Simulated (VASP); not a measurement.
# Nb4P4O19 (a cell with a defect) (V_O hop (2.5 A)) in VASP: further runs

Nb4P4O19 (a cell with a defect) (V_O hop (2.5 A)) is run at these levels: PBEsol; tasks: relaxation of the atoms, single point.

Everything below comes from runs of VASP 6.6.1. Logs are shortened: lines on timing, memory, paths and dates and some standing lists are left out, and cuts for length are marked.

## Step 1: The cell of the first run

The cell holds a defect, 27 atoms: a = 7.627 Å, b = 7.627 Å, c = 9.120 Å, α = 53.28°, β = 53.28°, γ = 73.44°.

## Step 2: Relaxation of the atoms, PBEsol

File INCAR:

```
SYSTEM = Nb4P4O19
PREC = Accurate
ENCUT = 520
EDIFF = 1E-6
ISMEAR = 0
SIGMA = 0.01
LREAL = Auto
LASPH = .True.
NELM = 100
ALGO = Normal
ISIF = 2
LWAVE = .False.
LCHARG = .False.
GGA = PS
IBRION = 2
NSW = 90
EDIFFG = -0.02
```

File KPOINTS:

```
regular mesh
0
Gamma
  1 1 1
  0 0 0
```

File POSCAR:

```
Nb4P4O19
1.0
    0.0000000000      6.4484897000      4.0720902200
    6.4484897000      0.0000000000      4.0720902200
    6.4484897000      6.4484897000      0.0000000000
Nb P O
4 4 19
Direct
    0.3607147000      0.8607147000      0.6392853000
    0.8607147000      0.3607147000      0.1392853000
    0.1392853000      0.6392853000      0.3607147000
    0.6392853000      0.1392853000      0.8607147000
    0.2500000000      0.2500000000      0.2500000000
    0.7500000000      0.7500000000      0.7500000000
    0.2500000000      0.2500000000      0.7500000000
    0.7500000000      0.7500000000      0.2500000000
    0.1435040400      0.6435040400      0.8564959600
    0.6435040400      0.1435040400      0.3564959600
    0.3564959600      0.8564959600      0.1435040400
    0.8564959600      0.3564959600      0.6435040400
    0.2604925600      0.4558532100      0.5444228500
    0.7604925600      0.9558532100      0.0444228500
    0.4558532100      0.2604925600      0.7392313800
    0.5604480000      0.7333800000      0.4603340000
    0.2607686200      0.4555771500      0.2395074400
    0.7607686200      0.9555771500      0.7395074400
    0.4555771500      0.2607686200      0.0441467900
    0.9555771500      0.7607686200      0.5441467900
    0.2395074400      0.0441467900      0.4555771500
    0.7395074400      0.5441467900      0.9555771500
    0.0441467900      0.2395074400      0.2607686200
    0.5441467900      0.7395074400      0.7607686200
    0.2392313800      0.0444228500      0.7604925600
    0.7392313800      0.5444228500      0.2604925600
    0.0444228500      0.2392313800      0.9558532100
```

Potentials or basis: VASP PAW PBE potentials, release 64 (Nb_sv, P, O).

Run with:

```
cat potpaw_PBE.64/Nb_sv/POTCAR potpaw_PBE.64/P/POTCAR potpaw_PBE.64/O/POTCAR > POTCAR
mpirun -np 1 vasp_gam > vasp.out
```

OUTCAR:

```text
SYSTEM = Nb4P4O19
   PREC = Accurate
   ENCUT = 520
   EDIFF = 1E-6
   ISMEAR = 0
   LREAL = Auto
   LASPH = .True.
   NELM = 100
   ISIF = 2
   GGA = PS
   IBRION = 2
   NSW = 90
   EDIFFG = -0.02

 ion  position               nearest neighbor table
   1  0.361  0.861  0.639-   9 1.77  21 1.98  24 1.98  25 1.98  16 2.00  10 2.30
   2  0.861  0.361  0.139-  10 1.77  22 1.98  23 1.98  26 1.98  27 1.98   9 2.30
   3  0.139  0.639  0.361-  11 1.77  13 1.98  17 1.98  20 1.98  12 2.30
   4  0.639  0.139  0.861-  12 1.77  14 1.98  15 1.98  18 1.98  19 1.98  11 2.30
   5  0.250  0.250  0.250-  17 1.54  21 1.54  19 1.54  23 1.54
   6  0.750  0.750  0.750-  18 1.54  22 1.54  20 1.54  24 1.54
   7  0.250  0.250  0.750-  13 1.54  25 1.54  15 1.54  27 1.54
   8  0.750  0.750  0.250-  16 1.51  14 1.54  26 1.54
   9  0.144  0.644  0.856-   1 1.77   2 2.30
  10  0.644  0.144  0.356-   2 1.77   1 2.30
  11  0.356  0.856  0.144-   3 1.77   4 2.30
  12  0.856  0.356  0.644-   4 1.77   3 2.30
  13  0.260  0.456  0.544-   7 1.54   3 1.98
  14  0.760  0.956  0.044-   8 1.54   4 1.98
[... 11 lines left out ...]
  26  0.739  0.544  0.260-   8 1.54   2 1.98
  27  0.044  0.239  0.956-   7 1.54   2 1.98

  LATTYP: Found a body centered tetragonal cell.
 ALAT       =     9.1195415906
 C/A-ratio  =     0.8930471295

  Lattice vectors:

 A1 = (   0.0000000000,  -6.4484897000,  -4.0720902200)
 A2 = (   0.0000000000,   6.4484897000,  -4.0720902200)
 A3 = (   6.4484897000,   0.0000000000,   4.0720902200)

Analysis of symmetry for initial positions (statically):
=====================================================================
 Subroutine PRICEL returns:
 Original cell was already a primitive cell.

 Routine SETGRP: Setting up the symmetry group for a
 body centered tetragonal supercell.

 Subroutine GETGRP returns: Found  1 space group operations
 (whereof  1 operations were pure point group operations)
 out of a pool of 16 trial point group operations.

The static configuration has the point symmetry C_1 .

Analysis of symmetry for dynamics (positions and initial velocities):
=====================================================================
 Subroutine PRICEL returns:
 Original cell was already a primitive cell.

 Routine SETGRP: Setting up the symmetry group for a
 body centered tetragonal supercell.

 Subroutine GETGRP returns: Found  1 space group operations
 (whereof  1 operations were pure point group operations)
 out of a pool of 16 trial point group operations.

The dynamic configuration has the point symmetry C_1 .

 Subroutine INISYM returns: Found  1 space group operations
 (whereof  1 operations are pure point group operations),
 and found     1 'primitive' translations

----------------------------------------------------------------------------------------

                                     Primitive cell

  volume of cell :     338.6596

  direct lattice vectors                    reciprocal lattice vectors
     0.000000000  6.448489700  4.072090220    -0.077537536  0.077537536  0.122787063
     6.448489700  0.000000000  4.072090220     0.077537536 -0.077537536  0.122787063
     6.448489700  6.448489700  0.000000000     0.077537536  0.077537536 -0.122787063

  length of vectors
     7.626594140  7.626594140  9.119541591     0.164623212  0.164623212  0.164623212

  position of ions in fractional coordinates (direct lattice)
     0.360714700  0.860714700  0.639285300
     0.860714700  0.360714700  0.139285300
     0.139285300  0.639285300  0.360714700
     0.639285300  0.139285300  0.860714700
     0.250000000  0.250000000  0.250000000
     0.750000000  0.750000000  0.750000000
[... 19 lines left out ...]
     0.739231380  0.544422850  0.260492560
     0.044422850  0.239231380  0.955853210

  ion indices of the primitive-cell ions
   primitive index   ion index
                 1           1
                 2           2
                 3           3
                 4           4
                 5           5
                 6           6
[... 19 lines left out ...]
                26          26
                27          27

----------------------------------------------------------------------------------------

 KPOINTS: regular mesh

Automatic generation of k-mesh.
 Grid dimensions read from file:
 generate k-points for:    1    1    1

 Generating k-lattice:

  Cartesian coordinates                     Fractional coordinates (reciprocal lattice)
    -0.077537536  0.077537536  0.122787063     1.000000000  0.000000000  0.000000000
     0.077537536 -0.077537536  0.122787063     0.000000000  1.000000000  0.000000000
     0.077537536  0.077537536 -0.122787063    -0.000000000 -0.000000000  1.000000000

  Length of vectors
     0.164623212  0.164623212  0.164623212

  Shift w.r.t. Gamma in fractional coordinates (k-lattice)
     0.000000000  0.000000000  0.000000000

 Subroutine IBZKPT returns following result:
 ===========================================

[... 22 lines left out ...]
   NELM   =    100;   NELMIN=  2; NELMDL= -5     # of ELM steps
   EDIFF  = 0.1E-05   stopping-criterion for ELM
   LREAL  =      T    real-space projection
   EDIFFG = -.2E-01   stopping-criterion for IOM
   NSW    =     90    number of steps for IOM
   IBRION =      2    ionic relax: 0-MD 1-quasi-New 2-CG
   NFREE  =      1    steps in history (QN), initial steepest desc. (CG)
   ISIF   =      2    stress and relaxation
   ISYM   =      2    0-nonsym 1-usesym 2-fastsym
   POTIM  = 0.5000    time-step for ionic-motion
   TEBEG  =    0.0;   TEEND  =   0.0 temperature during run
   PSTRESS=    0.0 pullay stress
   NELECT =     186.0000    total number of electrons
   NUPDOWN=      -1.0000    fix difference up-down
   EMIN   =  10.00;   EMAX   =-10.00  energy-range for DOS
   EFERMI =   0.00;   METHOD = LEGACY
   ISMEAR =     0;   SIGMA  =   0.01  broadening in eV -4-tet -1-fermi 0-gaus
   EFERMI_NEDOS =   21; number of points for ismear=-14 and -15
   IALGO  =     38    algorithm
   IMIX   =      4    mixing-type and parameters
     AMIX     =   0.40;   BMIX     =  1.00
     AMIX_MAG =   1.60;   BMIX_MAG =  1.00
  volume/ion in A,a.u.               =      12.54        84.64
  Fermi-wavevector in a.u.,A,eV,Ry     =   1.340679  2.533515 24.455372  1.797419
  Thomas-Fermi vector in A             =   2.468972
   LORBIT       =      0    0 simple, 1 ext, 2 COOP (PROOUT), +10 PAW based schemes
   GGA     = PS    functional components
   LHFCALC =     F    Hartree Fock is set to
   AEXX    =    0.0000 exact exchange contribution
   IVDW    =     0    specifies the selected vdW correction
   LEPSILON=     F    determine dielectric tensor
   LRPA    =     F    only Hartree local field effects (RPA)
 conjugate gradient relaxation of ions
 non-spin polarized calculation
 Gauss-broadening in eV      SIGMA  =   0.01
  energy-cutoff  :      520.00
  volume of cell :      338.66
 maximum number of plane-waves:      4550
 NGX is ok and might be reduce to    60
   NGX = 29   NGY = 29   NGZ = 33

--------------------------------------- Ionic step        1  -------------------------------------------

 number of electron     185.9999990 magnetization

 Free energy of the ion-electron system (eV)
  ---------------------------------------------------
  ext. energy  EPLUGINS =         0.00000000
  ---------------------------------------------------
  free energy    TOTEN  =      -231.04527790 eV

  energy without entropy =     -231.04527790  energy(sigma->0) =     -231.04527790

------------------------ aborting loop because EDIFF is reached ----------------------------------------

  FORCE on cell =-STRESS in cart. coord.  units (eV):
  Direction    XX          YY          ZZ          XY          YZ          ZX
  --------------------------------------------------------------------------------------
  -------------------------------------------------------------------------------------
  Total        0.2220992     -2.8075209      0.4280154      0.4695752     -2.3980948     -0.3385149
  in kB        1.0507376    -13.2822050      2.0249139      2.2215306    -11.3452357     -1.6014928
  external PRESSURE =      -3.4021845 kB  Pullay stress =       0.0000000 kB
[... 164 lines left out ...]
  FREE ENERGIE OF THE ION-ELECTRON SYSTEM (eV)
  ---------------------------------------------------
  free  energy   TOTEN  =      -231.5446985072 eV

  energy  without entropy=     -231.5446985072  energy(sigma->0) =     -231.54469851

[... ionic steps 4 to 43 ...]

--------------------------------------- Ionic step       44  -------------------------------------------

 number of electron     185.9999997 magnetization

------------------------ aborting loop because EDIFF is reached ----------------------------------------
[... 117 lines left out ...]
--------------------------------------- Ionic step       46  -------------------------------------------

 number of electron     185.9999997 magnetization

 Free energy of the ion-electron system (eV)
  ---------------------------------------------------
  ext. energy  EPLUGINS =         0.00000000
  ---------------------------------------------------
  free energy    TOTEN  =      -232.03624493 eV

  energy without entropy =     -232.03624493  energy(sigma->0) =     -232.03624493

 E-fermi :   3.1123     XC(G=0): -10.2820

 val. band max:        3.0340309364   @ k =   0.0000   0.0000   0.0000
 cond. band min:       5.7615975209   @ k =   0.0000   0.0000   0.0000
 fundamental gap:      2.7275665845
 Fermi energy:         3.1122971058

 k-point     1 :       0.0000    0.0000    0.0000
  band No.  band energies     occupation
      1     -52.2894      2.00000
      2     -52.2451      2.00000
      3     -51.9477      2.00000
      4     -51.9456      2.00000
      5     -28.6161      2.00000
      6     -28.5623      2.00000
[... 97 lines left out ...]
    104       7.7124      0.00000
    105       7.7303      0.00000
 [bands above 105 left out]

------------------------ aborting loop because EDIFF is reached ----------------------------------------

  FORCE on cell =-STRESS in cart. coord.  units (eV):
  Direction    XX          YY          ZZ          XY          YZ          ZX
  --------------------------------------------------------------------------------------
  -------------------------------------------------------------------------------------
  Total       -5.6715622     -2.2721796     -4.2355800      0.0112288      0.1650321     -0.0061466
  in kB      -26.8318038    -10.7495390    -20.0382625      0.0531227      0.7807566     -0.0290792
  external PRESSURE =     -19.2065351 kB  Pullay stress =       0.0000000 kB
[... 42 lines left out ...]
  FREE ENERGIE OF THE ION-ELECTRON SYSTEM (eV)
  ---------------------------------------------------
  free  energy   TOTEN  =      -232.0362449283 eV

  energy  without entropy=     -232.0362449283  energy(sigma->0) =     -232.03624493

 reached required accuracy - stopping structural energy minimisation
```

Wall time 24 min (1 thread of Intel Xeon 6975P-C (Granite Rapids), shared host); peak memory 0.59 GiB.

Results:

```
Free energy                  : -232.0362 eV
Energy gained by relaxing    : 36.7 meV/atom
Ionic steps                  : 46
Pressure after relaxing      : -1.9 GPa
Largest force after relaxing : 0.016 eV/Å
Band gap on the k mesh       : 2.73 eV
```

Forces in eV/Å, atoms in the order of the input:
```
Nb  -0.001  0.001  0.005
Nb   0.001 -0.003  0.002
Nb   0.001 -0.003 -0.007
Nb  -0.001  0.002  0.002
P    0.003  0.004  0.006
P    0.002 -0.001  0.005
P   -0.003  0.002 -0.003
P    0.007  0.002  0.007
O   -0.006  0.002 -0.004
O    0.004  0.001  0.006
O    0.000  0.010  0.002
O    0.000 -0.007 -0.010
O    0.001  0.001  0.002
O   -0.001 -0.004 -0.016
O    0.001  0.003  0.003
O   -0.012  0.000  0.002
O   -0.008 -0.003 -0.001
O    0.003  0.001  0.004
O   -0.005  0.005  0.008
O    0.006  0.000  0.001
O   -0.001 -0.008  0.004
O    0.006 -0.001  0.002
O   -0.010 -0.006  0.000
O    0.004 -0.003  0.001
O   -0.002  0.000 -0.006
O    0.003  0.001 -0.006
O    0.007  0.002 -0.007
```

The path:
```
step  energy change (eV)  largest force (eV/Å)  pressure (GPa)
   1              0.0000                4.8345           -0.34
   3             -0.4994                1.5043           -0.91
   5             -0.6899                1.0519           -1.79
   7             -0.7738                0.6266           -1.71
   9             -0.8523                0.5575           -1.52
  11             -0.8926                0.6191           -1.74
  13             -0.9297                0.5140           -1.93
  15             -0.9484                0.2503           -1.90
  17             -0.9589                0.3571           -1.77
  19             -0.9672                0.2008           -1.87
  21             -0.9724                0.1987           -1.97
  23             -0.9771                0.1718           -1.97
  25             -0.9816                0.2366           -1.88
  27             -0.9857                0.1380           -1.72
  29             -0.9875                0.0965           -1.77
  31             -0.9882                0.0621           -1.80
  33             -0.9890                0.0662           -1.84
  35             -0.9897                0.0558           -1.88
  37             -0.9900                0.0407           -1.92
  39             -0.9903                0.0629           -1.97
  41             -0.9905                0.0319           -1.98
  43             -0.9907                0.0358           -1.96
  45             -0.9909                0.0305           -1.93
  46             -0.9910                0.0162           -1.92
```

Final structure:
```
Nb P O
1.0
     0.00000    6.44849    4.07209
     6.44849    0.00000    4.07209
     6.44849    6.44849    0.00000
Nb P O
4 4 19
Direct
  0.36423 0.85346 0.63828
  0.85604 0.36160 0.14643
  0.13776 0.62567 0.37434
  0.64570 0.13711 0.86286
  0.24711 0.24496 0.25284
  0.74498 0.74700 0.75509
  0.25164 0.24377 0.75610
  0.79321 0.76111 0.23879
  0.14688 0.63765 0.85350
  0.63811 0.14636 0.36243
  0.32369 0.86525 0.13465
  0.84438 0.37364 0.62629
  0.26393 0.45607 0.54438
  0.76452 0.96037 0.04037
  0.45787 0.25885 0.74037
  0.56627 0.75145 0.44481
  0.24580 0.45269 0.24635
  0.75872 0.95102 0.74490
  0.45390 0.25598 0.04804
  0.94437 0.75410 0.54685
  0.24113 0.04367 0.45625
  0.74146 0.54274 0.95581
  0.04463 0.23190 0.26214
  0.53820 0.73871 0.76850
  0.23944 0.04353 0.76038
  0.76217 0.55593 0.24765
  0.04404 0.23907 0.95686
```

Levels at points of the mesh, in eV from the valence-band top:
| k point | band 91 | band 92 | band 93 | band 94 | band 95 | band 96 |
| --- | --- | --- | --- | --- | --- | --- |
| (0.00, 0.00, 0.00) | -0.95 | -0.60 | 0.00 | 2.73 | 2.98 | 3.03 |

Caveat: the k points lie up to 1.03 Å⁻¹ apart; the PAW data sets were made with another functional, which shifts forces and pressure a little.

## Step 3: Single point, PBEsol

File INCAR:

```
PREC     = Accurate       # precision mode
ENCUT    = 520            # plane-wave cutoff, eV
EDIFF    = 1E-6           # SCF threshold, eV
ISMEAR   = -1             # smearing method
SIGMA    = 0.01           # smearing width, eV
LREAL    = Auto         
LASPH    = T              # aspherical terms in the spheres
NELM     = 100            # most SCF steps
ALGO     = Normal         # electronic algorithm
ISIF     = 2              # what is computed and relaxed
LWAVE    = F              # write WAVECAR
LCHARG   = F              # write CHGCAR
GGA      = PS             # functional
NBANDS   = 112            # bands
NELECT   = 184.0
```

File KPOINTS:

```
Automatic mesh
0
Gamma
  2 2 2
  0.5 0.5 0.5
```

File POSCAR:

```
Nb4P4O19
1.0
    0.0000000000      6.4484897000      4.0720902200
    6.4484897000      0.0000000000      4.0720902200
    6.4484897000      6.4484897000      0.0000000000
Nb P O
4 4 19
Direct
    0.3637456000      0.8651197700      0.6348345700
    0.8317811400      0.3422322000      0.1664595000
    0.1162867700      0.6349800200      0.3838449000
    0.6147159300      0.1360084100      0.8830875100
    0.2155966700      0.2521848600      0.2724673400
    0.7262367900      0.7427487800      0.7823768300
    0.2298488400      0.2476782400      0.7687098500
    0.9279255700      0.8345237200      0.0706731400
    0.4050563900      0.6635678600      0.5956675400
    0.6097413000      0.1227049200      0.3888591600
    0.3348024700      0.8433613100      0.1786549000
    0.8352827900      0.3423652300      0.6802393200
    0.2517653700      0.4148412000      0.5540122600
    0.7244086900      0.9445367700      0.0843680100
    0.4425424700      0.2180263100      0.7528850600
    0.9207004400      0.7578963800      0.2707494000
    0.2242798300      0.4659537000      0.2493667700
    0.7504823700      0.9419866300      0.7732499500
    0.4073553500      0.2554524500      0.0657767800
    0.9319284300      0.7310732900      0.5902424800
    0.2212455300      0.0568549500      0.4731875000
    0.7015798700      0.5335198200      0.9999229200
   -0.0023184600      0.2354751600      0.2979090200
    0.5242227700      0.7540718700      0.7784392900
    0.1493873900      0.0116159800      0.8485659100
    0.9903893500      0.6646402500      0.0092582200
    0.0403122100      0.2736689500      0.9582812000
```

Potentials or basis: VASP PAW PBE potentials, release 64 (Nb_sv, P, O).

Run with:

```
cat potpaw_PBE.64/Nb_sv/POTCAR potpaw_PBE.64/P/POTCAR potpaw_PBE.64/O/POTCAR > POTCAR
mpirun -np 1 vasp_std > vasp.out
```

Run time: 17 min. Hardware: 1 thread of Intel Xeon 6975P-C (Granite Rapids), shared host; peak memory 0.77 GiB.

The run converged. Its results:

| Quantity | Value |
| --- | --- |
| Free energy | -240.7267 eV |
| Largest force | 0.838 eV/Å |

Forces in eV/Å, atoms in the order of the input:
```
Nb   0.252  0.004  0.380
Nb   0.212  0.011  0.098
Nb   0.138  0.323 -0.706
Nb   0.128  0.384 -0.734
P   -0.001 -0.033  0.023
P   -0.005  0.033  0.008
P   -0.094  0.037  0.025
P   -0.007  0.006 -0.120
O   -0.095 -0.002 -0.135
O   -0.216 -0.004  0.155
O   -0.059 -0.289  0.308
O   -0.053 -0.316  0.308
O   -0.022 -0.037  0.185
O   -0.067 -0.102  0.119
O   -0.024 -0.037  0.136
O   -0.078  0.050  0.102
O    0.059 -0.005  0.152
O    0.070  0.013  0.164
O   -0.084  0.021  0.181
O   -0.088 -0.020  0.180
O    0.006  0.102 -0.236
O    0.007  0.029 -0.148
O    0.009 -0.045 -0.148
O    0.011 -0.111 -0.230
O    0.069 -0.001 -0.040
O   -0.031 -0.003  0.109
O   -0.035 -0.010 -0.137
```

Levels at points of the mesh, in eV from the Fermi level:
```
           k point  band 90  band 91  band 92  band 93  band 94  band 95
(0.25, 0.25, 0.25)    -0.73    -0.65    -0.40     2.88     2.91     2.95
```

Caveat: the cell carries a net charge on a neutralising background, which shifts energy and pressure; the cell is charged against a uniform background, so pressure and absolute levels hang on convention; the PAW data sets were made with another functional, which shifts forces and pressure a little.
